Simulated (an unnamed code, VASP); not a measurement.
# HCl: VASP beside the unnamed code, part 2 of 2

Wanted: the spread between two codes on one cell, functional and k mesh. The cell is taken from a series of VASP runs on this material, whose earlier steps may have relaxed, scaled or displaced it; both programs get it as it stands.

VASP 6.6.1 and the unnamed code.

So far. Step 3 (VASP: band structure, PBEsol): The run ends at a pressure of -10.91 GPa.

## Step 6: VASP: band structure, PBEsol, spin-orbit coupling

Level of this step: PBEsol, spin-orbit coupling; plane waves and PAW (H, Cl) (VASP).

With cell and atoms fixed, the geometry can't cause a difference; cores, projectors, grids and the points listed under the comparison can.

File INCAR:

```
SYSTEM = HCl
PREC = Accurate
ENCUT = 400
EDIFF = 1E-06
NELM = 100
ISMEAR = 0
SIGMA = 0.02
LREAL = .FALSE.
ALGO = Normal
GGA = PS
LNONCOLLINEAR = .TRUE.
MAGMOM = 0 0 0 0 0 0
NBANDS = 20
GGA_COMPAT = .FALSE.
LASPH = .TRUE.
LSORBIT = .TRUE.
LORBIT = 11
LWAVE = .FALSE.
LCHARG = .FALSE.
KPAR = 4
ISIF = 2
```

File POSCAR:

```
HCl
1.0
    0.0000000000      2.6750000000      2.8550000000
    2.5150000000      0.0000000000      2.8550000000
    2.5150000000      2.6750000000      0.0000000000
H Cl
1 1
Direct
    0.0000000000      0.0000000000      0.0000000000
    0.5000000000      0.5000000000      0.5000000000
```

File KPOINTS:

```
Automatic mesh
0
Gamma
10 10 10
0 0 0
```

File KPOINTS_OPT:

```
Line mode
16
Line-mode
Reciprocal
  0.00000000   0.00000000   0.00000000 GAMMA
  0.50000000   0.00000000   0.50000000 Y

  0.50000000   0.00000000   0.50000000 Y
  0.50000000   0.22301305   0.72301305 C

  0.50000000   0.22301305   0.72301305 C
  0.18664913   0.50000000   0.68664913 D

  0.18664913   0.50000000   0.68664913 D
  0.00000000   0.50000000   0.50000000 X

  0.00000000   0.50000000   0.50000000 X
  0.00000000   0.00000000   0.00000000 GAMMA

  0.00000000   0.00000000   0.00000000 GAMMA
  0.50000000   0.50000000   0.00000000 Z

  0.50000000   0.50000000   0.00000000 Z
  0.81335087   0.50000000   0.31335087 D1

  0.81335087   0.50000000   0.31335087 D1
  0.78738660   0.28738660   0.50000000 H

  0.78738660   0.28738660   0.50000000 H
  0.50000000   0.22301305   0.72301305 C

  0.50000000   0.77698695   0.27698695 C1
  0.50000000   0.50000000   0.00000000 Z

  0.00000000   0.50000000   0.50000000 X
  0.21261340   0.71261340   0.50000000 H1

  0.78738660   0.28738660   0.50000000 H
  0.50000000   0.00000000   0.50000000 Y

  0.50000000   0.50000000   0.50000000 L
  0.00000000   0.00000000   0.00000000 GAMMA
```

The projector-augmented-wave data sets are H and Cl (PBE family, release 64).

The run is started by

```sh
$ mpirun -np 4 vasp_ncl
```

Numbers of over 12 decimals in the logs are rounded to 6 here.

The log of the run:

```text
[banner, memory and clock lines left out]
running    4 mpi-ranks, on    1 nodes
[...]
[... a notice as in an earlier step ...]

 LDA part: xc-table for (Slater+PW92), standard interpolation
 POSCAR, INCAR and KPOINTS ok, starting setup
[...]
entering main loop
       N       E                     dE             d eps       ncg     rms          rms(c)
DAV:   1     0.314998606692E+02    0.31500E+02   -0.24996E+03  6840   0.518E+02
DAV:   2    -0.130973164176E+01   -0.32810E+02   -0.29481E+02  8376   0.119E+02
DAV:   3    -0.364914196716E+01   -0.23394E+01   -0.23074E+01  8824   0.335E+01
DAV:   4    -0.367116760357E+01   -0.22026E-01   -0.22019E-01  8568   0.380E+00
[...]
DAV:  10    -0.327324008126E+01   -0.35382E-04   -0.31014E-04  7480   0.126E-01    0.820E-02
DAV:  11    -0.327322642097E+01    0.13660E-04   -0.21982E-05  7856   0.321E-02    0.199E-02
DAV:  12    -0.327322631382E+01    0.10715E-06   -0.62936E-07  7328   0.579E-03
   1 F= -.32732263E+01 E0= -.32731771E+01  d E =-.985060E-04  mag=     0.0000     0.0000     0.0000
 Start KPOINTS_OPT (optional k-point list driver)
k-point batch [1-171\208]
       N       E                     dE             ncg
DAV:   1    -0.287714645968E+04   -0.41149E+05     6840
DAV:   2    -0.786350187887E+04   -0.49864E+04     8448
DAV:   3    -0.819297227141E+04   -0.32947E+03     9108
DAV:   4    -0.819611868772E+04   -0.31464E+01     8668
DAV:   5    -0.819616660563E+04   -0.47918E-01     8900
DAV:   6    -0.819616750102E+04   -0.89539E-03     8828
DAV:   7    -0.819616751972E+04   -0.18698E-04     8896
DAV:   8    -0.819616752007E+04   -0.35133E-06     6292
k-point batch [172-208\208]
       N       E                     dE             ncg
DAV:   1     0.303636340003E+05   -0.77199E+04     1480
DAV:   2     0.291993564632E+05   -0.11643E+04     1856
DAV:   3     0.291240873572E+05   -0.75269E+02     1900
DAV:   4     0.291233414842E+05   -0.74587E+00     1916
DAV:   5     0.291233303797E+05   -0.11105E-01     1860
DAV:   6     0.291233301727E+05   -0.20700E-03     1980
DAV:   7     0.291233301683E+05   -0.43270E-05     1876
DAV:   8     0.291233301683E+05   -0.81818E-07     1284
```

OUTCAR, selected parts (step 6):

```text
  Total       -3.8736956     -2.4522933     -1.5183082      0.0000000      0.0000000      0.0000000
  in kB     -161.5616165   -102.2786806    -63.3246269      0.0000000      0.0000000      0.0000000
  external PRESSURE =    -109.0549747 kB  Pullay stress =       0.0000000 kB

 POSITION                                       TOTAL-FORCE (eV/Angst)
 -----------------------------------------------------------------------------------
      0.00000      0.00000      0.00000        -0.000000      0.000000     -0.000000
      2.51500      2.67500      2.85500         0.000000     -0.000000      0.000000
 -----------------------------------------------------------------------------------
    total drift:                                0.000000      0.000000      0.000000

  FREE ENERGIE OF THE ION-ELECTRON SYSTEM (eV)
  ---------------------------------------------------
  free  energy   TOTEN  =        -3.2732263138 eV

  energy  without entropy=       -3.2731278078  energy(sigma->0) =       -3.27317706

 magnetization (x)
# of ion       s       p       d       tot
------------------------------------------
    1        0.000   0.000   0.000   0.000
    2        0.000   0.000   0.000   0.000
--------------------------------------------------
tot          0.000   0.000   0.000   0.000

 magnetization (y)
# of ion       s       p       d       tot
------------------------------------------
    1        0.000   0.000   0.000   0.000
    2       -0.000   0.000   0.000   0.000
--------------------------------------------------
tot          0.000   0.000   0.000   0.000

 magnetization (z)
# of ion       s       p       d       tot
------------------------------------------
    1        0.000  -0.000   0.000  -0.000
    2       -0.000  -0.000   0.000  -0.000
--------------------------------------------------
tot         -0.000  -0.000   0.000  -0.000

[... 1 part as in an earlier step ...]

[... 2 further parts left out ...]
[key lines of the parts left out:]
E-fermi :  -1.8299
```

The run ends at a pressure of -10.91 GPa.

## Step 7: unnamed code: band structure, PBEsol, spin-orbit coupling

The same cell, functional, mesh and smearing now go to the unnamed code, which takes its cutoff from its data sets.

The cell is taken from a series of VASP runs on this material, whose earlier steps may have relaxed, scaled or displaced it; both programs get it as it stands.

File input.yaml:

```yaml
crystal:
  lattice:
    - [0.0, 2.675, 2.855]
    - [2.515, 0.0, 2.855]
    - [2.515, 2.675, 0.0]
  atoms:
    - { symbol: H, position: [0.0, 0.0, 0.0] }
    - { symbol: Cl, position: [0.5, 0.5, 0.5] }
hamiltonian:
  xc: pbesol
  pseudopotentials: { kind: paw_fr }
magnetization:
  noncollinear: true
  spin_orbit: true
kpoints:
  mp_grid: { grid: [10, 10, 10] }
  band_path:
    path:
      - [0.0, 0.0, 0.0]
      - [0.23333, 0.0, 0.23333]
      - [0.46667, 0.0, 0.46667]
      - [0.5, 0.07434, 0.57434]
      - [0.5, 0.17841, 0.67841]
      - [0.43733, 0.27841, 0.71574]
      - [0.2911, 0.40767, 0.69877]
      - [0.17421, 0.5, 0.67421]
      - [0.07466, 0.5, 0.57466]
      - [0.0, 0.5, 0.5]
      - [0.0, 0.26667, 0.26667]
      - [0.0, 0.03333, 0.03333]
      - [0.16667, 0.16667, 0.0]
      - [0.4, 0.4, 0.0]
      - [0.56267, 0.5, 0.06267]
      - [0.72979, 0.5, 0.22979]
      - [0.80989, 0.47165, 0.33824]
      - [0.79777, 0.37243, 0.42534]
      - [0.78739, 0.28739, 0.5]
      - [0.65327, 0.25735, 0.60407]
      - [0.51916, 0.2273, 0.70815]
      - [0.5, 0.68466, 0.18466]
      - [0.5, 0.53693, 0.03693]
      - [0.0567, 0.5567, 0.5]
      - [0.15592, 0.65592, 0.5]
      - [0.74907, 0.24907, 0.5]
      - [0.61495, 0.11495, 0.5]
      - [0.5, 0.5, 0.5]
      - [0.26667, 0.26667, 0.26667]
      - [0.0, 0.0, 0.0]
    npoints: 1
scf:
  occupations: { method: gaussian, width: 0.02 }
  n_extra_bands: 14
output:
  forces: true
  stress: true
  eigenvalues: true
```

The run is started by

```sh
$ dft run input.yaml --threads 2 --pin off --max-ram 4608MiB --backend cpu --events-out ev --progress --plain --runs-dir out
```

The log of the run:

```text
[...]
non-collinear run that drives no moment, with spin-orbit: no starting moment large enough to seed its density (crystal.atoms[].spin), no starting occupations that ask for one, no magnetisation constraint and no magnetic field, so the semilocal B_xc is pinned to zero
Crystal: 2 atoms, lattice volume = 38.415 Å³
[...]
k-point 1: bands = [... 4 lower, -1.1209, -1.1209, -0.9931, -0.9931, -0.1803, -0.1803, 10.0070, 10.0070, ... 10 higher]
  k-point 2: bands = [... 4 lower, -1.1627, -1.1627, -1.0670, -1.0670, 0.5839, 0.5839, 8.9550, 8.9550, ... 10 higher]
  k-point 170: bands = [... 4 lower, -1.7912, -1.7912, -1.4770, -1.4770, -1.0778, -1.0778, 8.5383, 8.5383, ... 10 higher]
[key lines of the parts left out:]
SCF converged after 8 iterations
Magnetization: |M| = 0.0000 μB,  M = (+0.0000, +0.0000, +0.0000) μB
Free energy (F): -1074.440815 eV
Fermi energy:    -0.987157 eV
P = ⅓ Tr σ = -10.7717 GPa (-107.717 kbar)
```

Wall time 9.2 s (2 threads of Intel Xeon Platinum 8488C (Sapphire Rapids), shared host); peak memory 0.53 GiB; 17 s of CPU time.

## Step 8: Comparison

What differs besides the data sets and the points named for the pairs above, as far as they apply: spin-orbit coupling enters by fully relativistic files in the unnamed code and inside the spheres in VASP. Total energies have different zeros and are not compared.

Both answers:

```tsv
quantity	unnamed code	VASP	difference
pressure (GPa)	-10.77	-10.91	+0.13
```

Levels from 3 eV below to 2 eV above the Fermi level differ by 2 meV r.m.s. and 5 meV at most; each VASP level is matched to the nearest of the unnamed code, which flatters the figure a little.

## Step 9: Other set-ups

Further runs change the set-up of one program: the unnamed code's method, potentials or start, or VASP's data sets, cutoff or form of LDA. The table gives the unnamed code less VASP for each quantity, since a change that brings one quantity closer may part another.

```tsv
run	pressure (GPa)
as above	0.13
The unnamed code's all-electron LAPW method	0.14
```

The further unnamed-code run took 37 s on 2 threads of Intel Xeon Platinum 8488C (Sapphire Rapids), shared host.

## Step 10: Summary of results

```
r.m.s. difference of levels near the Fermi level (band structure, PBEsol)                      : 1.9 meV
r.m.s. difference of levels near the Fermi level (band structure, PBEsol, spin-orbit coupling) : 2.2 meV
```

**Reading.** The r.m.s. difference of levels near the Fermi level is 2.2 meV (band structure, PBEsol, spin-orbit coupling), within the 80 meV picked in this series as the mark of a large difference. For band structure, PBEsol, no further run moves any of the tabulated differences by more than a quarter of its size. For band structure, PBEsol, spin-orbit coupling, no further run moves any of the tabulated differences by more than a quarter of its size. Such differences can come from data sets, numerical settings and the points named under the comparisons, not from the functional's error against experiment.

[Lines on the potential files, build, host, timing and source positions are cut from VASP's logs without a mark.]

[Logs are printed without paths, hosts, clocks, repeated set-up lines and the standing remarks that a program may print on its own settings, such as how far it seeks lower states.]

[Hosts, paths, dates, database ids (printed as entryN), source tags and the programs' standing remarks are cut or masked in the printed files.]
